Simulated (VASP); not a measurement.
# Rb3Hg (Pm-3m) in VASP: a series of runs, part 2 of 2

VASP 6.6.1. The steps go on from the part before.

## 3. Single point, PBEsol (strained and moved within a subgroup)

INCAR reads:

```
  PREC = Accurate
  ENCUT = 520
  EDIFF = 1E-7
  ISMEAR = 0
  SIGMA = 0.1
  LREAL = False
  LASPH = True
  NELM = 100
  ALGO = Fast
  ISIF = 2
  LWAVE = False
  LCHARG = True
  GGA = PS
  LELF = True
  LVHAR = True
  NBANDS = 28
```

KPOINTS reads:

```
Automatic mesh
0
Gamma
  6 6 6
```

POSCAR reads:

```
Rb3Hg
1.0
    6.5217765782      0.0000000000      0.0000000000
    0.0000000000      6.6167299382      0.0000000000
    0.0000000000      0.0000000000      6.6167299382
Rb Hg
3 1
Direct
    0.0000000000      0.5000000000      0.5000000000
    0.4664890161      0.0000000000      0.5000000000
    0.5335109839      0.5000000000      0.0000000000
    0.0000000000      0.0000000000      0.0000000000
```

Potentials or basis: VASP PAW PBE potentials, release 64 (Rb_sv, Hg).

The run is started by

```bash
$ cat potpaw_PBE.64/Rb_sv/POTCAR potpaw_PBE.64/Hg/POTCAR > POTCAR
$ mpirun -np 1 vasp_std > vasp.out
```

OUTCAR:

```text
PREC = Accurate
   ENCUT = 520
   EDIFF = 1E-7
   ISMEAR = 0
   LREAL = False
   LASPH = True
   NELM = 100
   ISIF = 2
   GGA = PS

 ion  position               nearest neighbor table
   1  0.000  0.500  0.500-   2 4.49   3 4.49   3 4.49   2 4.49   4 4.68   4 4.68   4 4.68   4 4.68
                             3 4.80   3 4.80   2 4.80   2 4.80
   2  0.466  0.000  0.500-   1 4.49   4 4.49   4 4.49   1 4.49   3 4.70   3 4.70   3 4.70   3 4.70
                             1 4.80   4 4.80   4 4.80   1 4.80
   3  0.534  0.500  0.000-   1 4.49   4 4.49   1 4.49   4 4.49   2 4.70   2 4.70   2 4.70   2 4.70
                             1 4.80   4 4.80   1 4.80   4 4.80
   4  0.000  0.000  0.000-   2 4.49   3 4.49   2 4.49   3 4.49   1 4.68   1 4.68   1 4.68   1 4.68
                             3 4.80   3 4.80   2 4.80   2 4.80

  LATTYP: Found a simple tetragonal cell.
 ALAT       =     6.6167299382
 C/A-ratio  =     0.9856495035

  Lattice vectors:

 A1 = (   0.0000000000,   6.6167299382,   0.0000000000)
 A2 = (   0.0000000000,   0.0000000000,   6.6167299382)
 A3 = (   6.5217765782,   0.0000000000,   0.0000000000)

Analysis of symmetry for initial positions (statically):
=====================================================================
 Subroutine PRICEL returns:
 Original cell was already a primitive cell.

 Routine SETGRP: Setting up the symmetry group for a
 simple tetragonal supercell.

 Subroutine GETGRP returns: Found  8 space group operations
 (whereof  8 operations were pure point group operations)
 out of a pool of 16 trial point group operations.

The static configuration has the point symmetry D_2d.

Analysis of symmetry for dynamics (positions and initial velocities):
=====================================================================
 Subroutine PRICEL returns:
 Original cell was already a primitive cell.

 Routine SETGRP: Setting up the symmetry group for a
 simple tetragonal supercell.

 Subroutine GETGRP returns: Found  8 space group operations
 (whereof  8 operations were pure point group operations)
 out of a pool of 16 trial point group operations.

The dynamic configuration has the point symmetry D_2d.

 Subroutine INISYM returns: Found  8 space group operations
 (whereof  8 operations are pure point group operations),
 and found     1 'primitive' translations

----------------------------------------------------------------------------------------

                                     Primitive cell

  volume of cell :     285.5307

  direct lattice vectors                    reciprocal lattice vectors
     6.521776578  0.000000000  0.000000000     0.153332453  0.000000000  0.000000000
     0.000000000  6.616729938  0.000000000     0.000000000  0.151132056  0.000000000
     0.000000000  0.000000000  6.616729938     0.000000000  0.000000000  0.151132056

  length of vectors
     6.521776578  6.616729938  6.616729938     0.153332453  0.151132056  0.151132056

  position of ions in fractional coordinates (direct lattice)
     0.000000000  0.500000000  0.500000000
     0.466489016  0.000000000  0.500000000
     0.533510984  0.500000000  0.000000000
     0.000000000  0.000000000  0.000000000

  ion indices of the primitive-cell ions
   primitive index   ion index
                 1           1
                 2           2
                 3           3
[... 22 lines left out ...]

 Subroutine IBZKPT returns following result:
 ===========================================

 Found     40 irreducible k-points:

 Following reciprocal coordinates:
            Coordinates               Weight
  0.000000  0.000000  0.000000      1.000000
  0.166667  0.000000  0.000000      2.000000
  0.333333  0.000000  0.000000      2.000000
  0.500000  0.000000  0.000000      1.000000
  0.000000  0.166667  0.000000      4.000000
  0.166667  0.166667  0.000000      8.000000
[... 16 lines left out ...]
  0.333333  0.333333  0.166667     16.000000
  0.500000  0.333333  0.166667      8.000000
 [... further k-points ...]
   k-points           NKPTS =     40   k-points in BZ     NKDIM =     40   number of bands    NBANDS=     28
   number of dos      NEDOS =    301   number of ions     NIONS =      4
   total plane-waves  NPLWV = 125000
   dimension x,y,z NGX =    50 NGY =   50 NGZ =   50
   dimension x,y,z NGXF=   100 NGYF=  100 NGZF=  100
   ions per type =               3   1
   NGX,Y,Z   is equivalent  to a cutoff of  12.75, 12.56, 12.56 a.u.
   NGXF,Y,Z  is equivalent  to a cutoff of  25.49, 25.13, 25.13 a.u.
 SYSTEM =  unknown system
   PREC   = accura    normal or accurate (medium, high low for compatibility)
   ISTART =      0    job   : 0-new  1-cont  2-samecut
   ICHARG =      2    charge: 1-file 2-atom 10-const
   ISPIN  =      1    spin polarized calculation?
   LNONCOLLINEAR =      F non collinear calculations
   LSORBIT =      F    spin-orbit coupling
   LASPH  =      T    aspherical Exc in radial PAW
   ENCUT  =  520.0 eV  38.22 Ry    6.18 a.u.  12.13 12.30 12.30*2*pi/ulx,y,z
   NELM   =    100;   NELMIN=  2; NELMDL= -5     # of ELM steps
   EDIFF  = 0.1E-06   stopping-criterion for ELM
   LREAL  =      F    real-space projection
   EDIFFG = 0.1E-05   stopping-criterion for IOM
   NSW    =      0    number of steps for IOM
   IBRION =     -1    ionic relax: 0-MD 1-quasi-New 2-CG
   NFREE  =      0    steps in history (QN), initial steepest desc. (CG)
   ISIF   =      2    stress and relaxation
   ISYM   =      2    0-nonsym 1-usesym 2-fastsym
   POTIM  = 0.5000    time-step for ionic-motion
   TEBEG  =    0.0;   TEEND  =   0.0 temperature during run
   PSTRESS=    0.0 pullay stress
   NELECT =      39.0000    total number of electrons
   NUPDOWN=      -1.0000    fix difference up-down
   EMIN   =  10.00;   EMAX   =-10.00  energy-range for DOS
   EFERMI =   0.00;   METHOD = LEGACY
   ISMEAR =     0;   SIGMA  =   0.10  broadening in eV -4-tet -1-fermi 0-gaus
   EFERMI_NEDOS =   21; number of points for ismear=-14 and -15
   IALGO  =     68    algorithm
   IMIX   =      4    mixing-type and parameters
     AMIX     =   0.40;   BMIX     =  1.00
     AMIX_MAG =   1.60;   BMIX_MAG =  1.00
  volume/ion in A,a.u.               =      71.38       481.71
  Fermi-wavevector in a.u.,A,eV,Ry     =   0.843099  1.593227  9.671247  0.710817
  Thomas-Fermi vector in A             =   1.957913
   LORBIT       =      0    0 simple, 1 ext, 2 COOP (PROOUT), +10 PAW based schemes
   GGA     = PS    functional components
   LHFCALC =     F    Hartree Fock is set to
   AEXX    =    0.0000 exact exchange contribution
   IVDW    =     0    specifies the selected vdW correction
   LEPSILON=     F    determine dielectric tensor
   LRPA    =     F    only Hartree local field effects (RPA)
 non-spin polarized calculation
 RMM-DIIS sequential band-by-band and
 Gauss-broadening in eV      SIGMA  =   0.10
  energy-cutoff  :      520.00
  volume of cell :      285.53
 maximum number of plane-waves:      7736
 NGX is ok and might be reduce to    50
   NGX = 25   NGY = 25   NGZ = 25

 number of electron      39.0000003 magnetization

 Free energy of the ion-electron system (eV)
  ---------------------------------------------------
  ext. energy  EPLUGINS =         0.00000000
  ---------------------------------------------------
  free energy    TOTEN  =        -3.54816141 eV

  energy without entropy =       -3.53391376  energy(sigma->0) =       -3.54103759

 E-fermi :   0.2041     XC(G=0):  -6.1260

 val. band max:        0.1974566680   @ k =   0.1667   0.5000   0.5000
 cond. band min:       0.2281501920   @ k =   0.5000   0.5000   0.1667
 fundamental gap:      0.0306935240
 Fermi energy:         0.2040966605

 k-point     1 :       0.0000    0.0000    0.0000
  band No.  band energies     occupation
      1     -28.6633      2.00000
      2     -28.6411      2.00000
      3     -28.6360      2.00000
      4     -12.8265      2.00000
      5     -12.8218      2.00000
      6     -12.8218      2.00000
[... 733 lines left out ...]
     27       3.2128      0.00000
     28       3.2596      0.00000

 [... further k-points ...]
[... 5 lines left out ...]
  --------------------------------------------------------------------------------------
  -------------------------------------------------------------------------------------
  Total       -0.9974945     -1.0826568     -1.0826568      0.0000000      0.0000000      0.0000000
  in kB       -5.5971682     -6.0750334     -6.0750334      0.0000000      0.0000000      0.0000000
  external PRESSURE =      -5.9157450 kB  Pullay stress =       0.0000000 kB

 VOLUME and BASIS-vectors are now :
 -----------------------------------------------------------------------------
  energy-cutoff  :      520.00
  volume of cell :      285.53
      direct lattice vectors                 reciprocal lattice vectors
     6.521776578  0.000000000  0.000000000     0.153332453  0.000000000  0.000000000
     0.000000000  6.616729938  0.000000000     0.000000000  0.151132056  0.000000000
     0.000000000  0.000000000  6.616729938     0.000000000  0.000000000  0.151132056

 POSITION                                       TOTAL-FORCE (eV/Angst)
 -----------------------------------------------------------------------------------
      0.00000      3.30836      3.30836         0.000000      0.000000      0.000000
      3.04234      0.00000      3.30836         0.032745      0.000000      0.000000
      3.47944      3.30836      0.00000        -0.032745      0.000000     -0.000000
      0.00000      0.00000      0.00000         0.000000      0.000000      0.000000
 -----------------------------------------------------------------------------------
    total drift:                                0.000000     -0.000000      0.000000

  FREE ENERGIE OF THE ION-ELECTRON SYSTEM (eV)
  ---------------------------------------------------
  free  energy   TOTEN  =        -3.5481614113 eV

  energy  without entropy=       -3.5339137619  energy(sigma->0) =       -3.54103759
```

OSZICAR:

```text
N       E                     dE             d eps       ncg     rms          rms(c)
DAV:   1     0.269954469924E+03    0.26995E+03   -0.15337E+04  2240   0.110E+03
DAV:   2     0.224318623395E+02   -0.24752E+03   -0.24182E+03  2700   0.252E+02
DAV:   3    -0.268124014409E+01   -0.25113E+02   -0.24919E+02  3236   0.736E+01
DAV:   4    -0.353502068414E+01   -0.85378E+00   -0.85124E+00  2888   0.126E+01
DAV:   5    -0.357100988063E+01   -0.35989E-01   -0.35985E-01  3316   0.202E+00    0.185E+00
RMM:   6    -0.355057992113E+01    0.20430E-01   -0.47552E-02  2724   0.115E+00    0.113E+00
RMM:   7    -0.354717243291E+01    0.34075E-02   -0.24820E-02  2944   0.704E-01    0.530E-01
RMM:   8    -0.354797466048E+01   -0.80223E-03   -0.54901E-03  3108   0.369E-01    0.104E-01
RMM:   9    -0.354815206598E+01   -0.17741E-03   -0.14082E-03  3177   0.173E-01    0.771E-02
RMM:  10    -0.354814282760E+01    0.92384E-05   -0.47221E-04  3149   0.116E-01    0.168E-02
RMM:  11    -0.354815523590E+01   -0.12408E-04   -0.12254E-04  3954   0.302E-02    0.141E-02
RMM:  12    -0.354815811373E+01   -0.28778E-05   -0.36370E-05  4057   0.201E-02    0.468E-03
RMM:  13    -0.354816003022E+01   -0.19165E-05   -0.15557E-05  3999   0.116E-02    0.223E-03
RMM:  14    -0.354816087946E+01   -0.84925E-06   -0.64467E-06  3853   0.732E-03    0.479E-04
RMM:  15    -0.354816117633E+01   -0.29687E-06   -0.25372E-06  3595   0.480E-03    0.232E-04
RMM:  16    -0.354816132408E+01   -0.14775E-06   -0.12192E-06  3017   0.325E-03    0.305E-04
RMM:  17    -0.354816141132E+01   -0.87242E-07   -0.58812E-07  2594   0.241E-03
   1 F= -.35481614E+01 E0= -.35410376E+01  d E =-.142476E-01
```

Wall time 4.3 min (1 thread of AMD EPYC 9R14 (Zen 4), shared host); peak memory 0.49 GiB.

What came out:

| Quantity | Value |
| --- | --- |
| Free energy | -3.5482 eV |
| Pressure | -0.6 GPa |
| Largest force | 0.033 eV/Å |
| Band gap on the k mesh | none (metal or under the smearing width) |

Forces on the atoms (eV/Å):
```
Rb   0.000  0.000  0.000
Rb   0.033  0.000  0.000
Rb  -0.033  0.000  0.000
Hg   0.000  0.000  0.000
```

Caveat: the PAW data sets were made with another functional, which shifts forces and pressure a little.
